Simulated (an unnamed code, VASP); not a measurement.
# AgBr: VASP beside the unnamed code

Aim: how closely do two programs agree when they are given the same cell, functional and k mesh?

Program: the unnamed code. Level of theory: plane waves, with VASP 6.6.1 beside it; elastic constants at LDA and zone-centre phonons at LDA. Results are calculated unless marked as measured.

The database entry behind the starting cell differs from later determinations by our own check (about 0.6 % short of the room-temperature cell), so it need not match the best structure at ambient conditions.

### 1. Set-up

It takes space group Fm-3m (No. 225, cubic). Conventional cell: a = 5.588 Å, b = 5.588 Å, c = 5.588 Å, α = 90.00°, β = 90.00°, γ = 90.00°. Ag has 6 Br at 2.79 Å nearest. Nearest to Br lie 6 Ag at 2.79 Å. Farther neighbours and most contacts between anions are not listed.

Coordinates:

```cif
data_structure
_symmetry_space_group_name_H-M 'P 1'
_symmetry_Int_Tables_number 1
_cell_length_a 3.9513
_cell_length_b 3.9513
_cell_length_c 3.9513
_cell_angle_alpha 60.000
_cell_angle_beta 60.000
_cell_angle_gamma 60.000
_cell_volume 43.62
loop_
_atom_site_label
_atom_site_type_symbol
_atom_site_fract_x
_atom_site_fract_y
_atom_site_fract_z
_atom_site_occupancy
Ag1 Ag 0.00000 0.00000 0.00000 1
Br2 Br 0.50000 0.50000 0.50000 1
```

### 2. VASP: elastic constants, LDA

Elastic constants are differences of stresses under small strains, so they test the stress and the mesh.

Lines of VASP's logs that name or quote its potential files are left out.

INCAR

```
SYSTEM = AgBr
PREC = Accurate
ENCUT = 700
EDIFF = 1E-08
NELM = 100
ISMEAR = 0
SIGMA = 0.03
LREAL = .FALSE.
ALGO = Normal
GGA = CA
NBANDS = 15
LASPH = .TRUE.
LORBIT = 11
LWAVE = .FALSE.
LCHARG = .FALSE.
KPAR = 4
IBRION = 6
NFREE = 2
POTIM = 0.015
ISIF = 3
NSW = 1
```

POSCAR

```
AgBr
1.0
    0.0000000000      2.7939960481      2.7939960481
    2.7939960481      0.0000000000      2.7939960481
    2.7939960481      2.7939960481      0.0000000000
Ag Br
1 1
Direct
    0.0000000000      0.0000000000      0.0000000000
    0.5000000000      0.5000000000      0.5000000000
```

KPOINTS

```
Automatic mesh
0
Gamma
8 8 8
0 0 0
```

Potentials, in the order of the species: Ag and Br (LDA family, release 64).

Run with:

```sh
> mpirun -np 4 vasp_std
```

Numbers of over 12 decimals in the logs are rounded to 6 here.

The program printed:

```text
[banner, memory and clock lines left out]
running    4 mpi-ranks, on    1 nodes
 distrk:  each k-point on    1 cores,    4 groups
 distr:  one band on    1 cores,    1 groups

 POSCAR found type information on POSCAR AgBr
 POSCAR found :  2 types and       2 ions
 LDA part: xc-table for (Slater(with rela. corr.)+CA(PZ))
 , standard interpolation
 POSCAR, INCAR and KPOINTS ok, starting setup
 FFT: planning ... GRIDC
 FFT: planning ... GRID_SOFT
 FFT: planning ... GRID
 WAVECAR not read
 entering main loop
       N       E                     dE             d eps       ncg     rms          rms(c)
DAV:   1     0.118877915141E+03    0.11888E+03   -0.10047E+04   870   0.137E+03
DAV:   2    -0.194379998775E+01   -0.12082E+03   -0.11229E+03  1066   0.267E+02
DAV:   3    -0.649798450168E+01   -0.45542E+01   -0.45414E+01  1031   0.522E+01
DAV:   4    -0.652596629991E+01   -0.27982E-01   -0.27980E-01  1094   0.437E+00
DAV:   5    -0.652622640393E+01   -0.26010E-03   -0.26010E-03  1080   0.413E-01    0.774E+00
DAV:   6    -0.641933079873E+01    0.10690E+00   -0.22445E-01   989   0.694E+00    0.511E+00
DAV:   7    -0.641333685025E+01    0.59939E-02   -0.42736E-02   961   0.149E+00    0.176E+00
DAV:   8    -0.641207886481E+01    0.12580E-02   -0.24688E-03  1087   0.532E-01    0.242E-01
DAV:   9    -0.641197282554E+01    0.10604E-03   -0.37339E-04  1066   0.206E-01    0.435E-02
DAV:  10    -0.641197323086E+01   -0.40532E-06   -0.91441E-06  1024   0.444E-02    0.131E-02
DAV:  11    -0.641197461669E+01   -0.13858E-05   -0.33057E-06  1087   0.143E-02    0.601E-03
DAV:  12    -0.641197441606E+01    0.20062E-06   -0.21142E-07  1053   0.528E-03    0.292E-03
DAV:  13    -0.641197440422E+01    0.11848E-07   -0.15890E-07  1038   0.275E-03    0.945E-04
DAV:  14    -0.641197440396E+01    0.25261E-09   -0.23545E-09   631   0.443E-04
   1 F= -.64119744E+01 E0= -.64119744E+01  d E =-.134825E-13
[... from here on, the cycles between the ionic steps are left out ...]
   2 F= -.64091507E+01 E0= -.64091507E+01  d E =-.112357E-12
   3 F= -.64088802E+01 E0= -.64088802E+01  d E =-.382867E-16
   9 F= -.64117481E+01 E0= -.64117481E+01  d E =-.121596E-13
  10 F= -.64117482E+01 E0= -.64117482E+01  d E =-.343348E-12
  11 F= -.64117481E+01 E0= -.64117481E+01  d E =-.899292E-14
  12 F= -.64117482E+01 E0= -.64117482E+01  d E =-.343679E-12
  13 F= -.64117481E+01 E0= -.64117481E+01  d E =-.934240E-14
  14 F= -.64117959E+01 E0= -.64117959E+01  d E =-.130055E-13
  15 F= -.64117959E+01 E0= -.64117959E+01  d E =-.129995E-13
  16 F= -.64117962E+01 E0= -.64117962E+01  d E =-.130068E-13
 Finite differences progress:
  Degree of freedom:   8/  8
  Displacement:        1/  2
  Total:              15/ 16
 bond charge predicted
       N       E                     dE             d eps       ncg     rms          rms(c)
DAV:   1    -0.640914274451E+01    0.26535E-02   -0.79999E-01  1777   0.498E+00    0.257E-01
DAV:   2    -0.641183598084E+01   -0.26932E-02   -0.28896E-02  1980   0.107E+00    0.431E-02
DAV:   3    -0.641180756546E+01    0.28415E-04   -0.10081E-04  2267   0.854E-02    0.314E-02
DAV:   4    -0.641179576541E+01    0.11800E-04   -0.38514E-05  2022   0.405E-02    0.121E-02
DAV:   5    -0.641179629250E+01   -0.52710E-06   -0.59896E-06  2050   0.145E-02    0.335E-03
DAV:   6    -0.641179626316E+01    0.29349E-07   -0.18688E-07  2309   0.300E-03    0.232E-03
DAV:   7    -0.641179624135E+01    0.21806E-07   -0.34254E-08  2014   0.143E-03    0.535E-04
DAV:   8    -0.641179624170E+01   -0.35311E-09   -0.61190E-09  1475   0.455E-04
  17 F= -.64117962E+01 E0= -.64117962E+01  d E =-.130047E-13
 Finite differences progress:
  Degree of freedom:   8/  8
  Displacement:        2/  2
  Total:              16/ 16
```

From OUTCAR (step 2):

```text
ion  position               nearest neighbor table
   1  0.000  0.000  0.000-   2 2.79   2 2.79   2 2.79   2 2.79   2 2.79   2 2.79
   2  0.500  0.500  0.500-   1 2.79   1 2.79   1 2.79   1 2.79   1 2.79   1 2.79

  LATTYP: Found a face centered cubic cell.
 ALAT       =     5.5879920962

 Subroutine GETGRP returns: Found 48 space group operations
 (whereof 48 operations were pure point group operations)

The static configuration has the point symmetry O_h .

 Found     29 irreducible k-points:

   k-points           NKPTS =     29   k-points in BZ     NKDIM =     29   number of bands    NBANDS=     15

   dimension x,y,z NGX =    36 NGY =   36 NGZ =   36
   dimension x,y,z NGXF=    72 NGYF=   72 NGZF=   72

   ENCUT  =  700.0 eV  51.45 Ry    7.17 a.u.   8.52  8.52  8.52*2*pi/ulx,y,z

   NELECT =      18.0000    total number of electrons

 k-points in reciprocal lattice and weights: Automatic mesh
   0.00000000  0.00000000  0.00000000       0.002
   0.12500000  0.00000000  0.00000000       0.016
   0.25000000  0.00000000  0.00000000       0.016
   0.37500000  0.00000000  0.00000000       0.016
   0.50000000  0.00000000  0.00000000       0.008
   0.12500000  0.12500000  0.00000000       0.012
   0.25000000  0.12500000  0.00000000       0.047
   0.37500000  0.12500000  0.00000000       0.047
   0.50000000  0.12500000  0.00000000       0.047
[...]
-0.37500000  0.50000000  0.12500000       0.023
  -0.25000000  0.50000000  0.25000000       0.012

 average (electrostatic) potential at core
       1 -73.3400       2 -67.2630

 E-fermi :   4.6984

 k-point     1 :       0.0000    0.0000    0.0000
  band No.  band energies     occupation
    ...
      5       1.3030      2.00000
      6       1.3055      2.00000
      7       2.3229      2.00000
      8       2.3229      2.00000
      9       2.3252      2.00000
     10       4.9693      0.00000
     11      14.3682      0.00000
     12      14.3686      0.00000
     13      14.3686      0.00000
     14      15.2474      0.00000
    ...

 k-point     2 :       0.1250    0.0000    0.0000
  band No.  band energies     occupation
    ...
      5       1.3564      2.00000
      6       1.3565      2.00000
      7       1.9153      2.00000
      8       2.8483      2.00000
      9       2.8496      2.00000
     10       5.9146      0.00000
     11      12.9019      0.00000
     12      13.9851      0.00000
     13      13.9857      0.00000
     14      15.4946      0.00000
    ...

 k-point     3 :       0.2500    0.0000    0.0000
  band No.  band energies     occupation
    ...
      5       1.4895      2.00000
      6       1.4896      2.00000
      7       1.8771      2.00000
      8       3.6469      2.00000
      9       3.6474      2.00000
     10       7.3191      0.00000
     11      11.5295      0.00000
     12      12.5847      0.00000
     13      12.5854      0.00000
     14      15.6211      0.00000
    ...

  Total       -0.0009646     -0.0051512     -0.0051512      0.0000000      0.0000000     -0.0000000
  in kB       -0.0354273     -0.1891966     -0.1891966      0.0000000      0.0000000     -0.0000000
  external PRESSURE =      -0.1379401 kB  Pullay stress =       0.0000000 kB

  energy-cutoff  :      700.00
  volume of cell :       43.62
      direct lattice vectors                 reciprocal lattice vectors
     0.000000000  2.793996048  2.793996048    -0.178955156  0.178955156  0.178955156
     2.793996048  0.000000000  2.793996048     0.178955156 -0.178955156  0.178955156
     2.793996048  2.793996048  0.000000000     0.178955156  0.178955156 -0.178955156

 POSITION                                       TOTAL-FORCE (eV/Angst)
 -----------------------------------------------------------------------------------
      0.00000      0.00000      0.00000        -0.023767      0.000000      0.000000
      2.77900      2.79400      2.79400         0.023767      0.000000      0.000000
 -----------------------------------------------------------------------------------
    total drift:                                0.000041     -0.000000     -0.000000

  FREE ENERGIE OF THE ION-ELECTRON SYSTEM (eV)
  ---------------------------------------------------
  free  energy   TOTEN  =        -6.4117962417 eV

  energy  without entropy=       -6.4117962417  energy(sigma->0) =       -6.41179624

  SYMMETRIZED ELASTIC MODULI (kBar)
 Direction    XX          YY          ZZ          XY          YZ          ZX
 --------------------------------------------------------------------------------
 XX         967.4808    465.8593    465.8593      0.0000      0.0000     -0.0000
 YY         465.8593    967.4808    465.8593      0.0000     -0.0000     -0.0000
 ZZ         465.8593    465.8593    967.4808     -0.0000      0.0000      0.0000
 XY           0.0000      0.0000     -0.0000     75.9978      0.0000      0.0000
 YZ           0.0000     -0.0000      0.0000      0.0000     75.9978      0.0000
 ZX          -0.0000     -0.0000      0.0000      0.0000      0.0000     75.9978
 --------------------------------------------------------------------------------

 Eigenvectors and eigenvalues of the dynamical matrix
 ----------------------------------------------------

   1 f  =    2.905125 THz    18.253439 2PiTHz   96.904542 cm-1    12.014627 meV
             X         Y         Z           dx          dy          dz
      0.000000  0.000000  0.000000     0.000383    0.652502    0.000000
      2.793996  2.793996  2.793996    -0.000444   -0.757787    0.000000

   2 f  =    2.905125 THz    18.253439 2PiTHz   96.904542 cm-1    12.014627 meV
             X         Y         Z           dx          dy          dz
      0.000000  0.000000  0.000000     0.000000    0.000000   -0.652502
      2.793996  2.793996  2.793996     0.000000    0.000000    0.757787

   3 f  =    2.905125 THz    18.253439 2PiTHz   96.904542 cm-1    12.014627 meV
             X         Y         Z           dx          dy          dz
      0.000000  0.000000  0.000000     0.652502   -0.000383    0.000000
      2.793996  2.793996  2.793996    -0.757787    0.000444    0.000000

   4 f/i=    0.000651 THz     0.004090 2PiTHz    0.021711 cm-1     0.002692 meV
             X         Y         Z           dx          dy          dz
      0.000000  0.000000  0.000000     0.667065    0.359535    0.000000
      2.793996  2.793996  2.793996     0.574385    0.309582    0.000000

   5 f/i=    0.000651 THz     0.004090 2PiTHz    0.021711 cm-1     0.002692 meV
             X         Y         Z           dx          dy          dz
      0.000000  0.000000  0.000000    -0.359535    0.667065    0.000000
      2.793996  2.793996  2.793996    -0.309582    0.574385    0.000000

   6 f/i=    0.000651 THz     0.004090 2PiTHz    0.021711 cm-1     0.002692 meV
             X         Y         Z           dx          dy          dz
      0.000000  0.000000  0.000000     0.000000    0.000000    0.757787
      2.793996  2.793996  2.793996     0.000000    0.000000    0.652502

 ELASTIC MODULI CONTR FROM IONIC RELAXATION (kBar)
 Direction    XX          YY          ZZ          XY          YZ          ZX
 --------------------------------------------------------------------------------
 XX           0.0000      0.0000      0.0000      0.0000      0.0000      0.0000
 YY           0.0000      0.0000      0.0000      0.0000      0.0000      0.0000
 ZZ           0.0000      0.0000      0.0000      0.0000      0.0000      0.0000
 XY           0.0000      0.0000      0.0000      0.0000      0.0000      0.0000
 YZ           0.0000      0.0000      0.0000      0.0000      0.0000      0.0000
 ZX           0.0000      0.0000      0.0000      0.0000      0.0000      0.0000
 --------------------------------------------------------------------------------

 TOTAL ELASTIC MODULI (kBar)
 Direction    XX          YY          ZZ          XY          YZ          ZX
 --------------------------------------------------------------------------------
 XX         967.4808    465.8593    465.8593      0.0000      0.0000     -0.0000
 YY         465.8593    967.4808    465.8593      0.0000     -0.0000     -0.0000
 ZZ         465.8593    465.8593    967.4808     -0.0000      0.0000      0.0000
 XY           0.0000      0.0000     -0.0000     75.9978      0.0000      0.0000
 YZ           0.0000     -0.0000      0.0000      0.0000     75.9978      0.0000
 ZX          -0.0000     -0.0000      0.0000      0.0000      0.0000     75.9978
 --------------------------------------------------------------------------------

 total charge
# of ion       s       p       d       tot
------------------------------------------
    1        0.263   0.192   9.332   9.788
    2        1.619   3.183   0.037   4.840
--------------------------------------------------
tot          1.883   3.375   9.370  14.627

[... 3 further parts left out ...]
```

CONTCAR:

```
AgBr
   1.00000000000000
     0.0000000000000000    2.7939960480999999    2.7939960480999999
     2.7939960480999999    0.0000000000000000    2.7939960480999999
     2.7939960480999999    2.7939960480999999    0.0000000000000000
  Ag              Br
     1     1
Direct
     0.0000000000000000    0.0000000000000000    0.0000000000000000
     0.5026843273472417    0.4973156726527582    0.4973156726527582
```

[end of part 1 of 2]

[Lines on the potential files, build, host, timing and source positions are cut from VASP's logs without a mark.]

[Logs are printed without paths, hosts, clocks, repeated set-up lines and the standing remarks that a program may print on its own settings, such as how far it seeks lower states.]

[Hosts, paths, dates, database ids (printed as entryN), source tags and the programs' standing remarks are cut or masked in the printed files.]
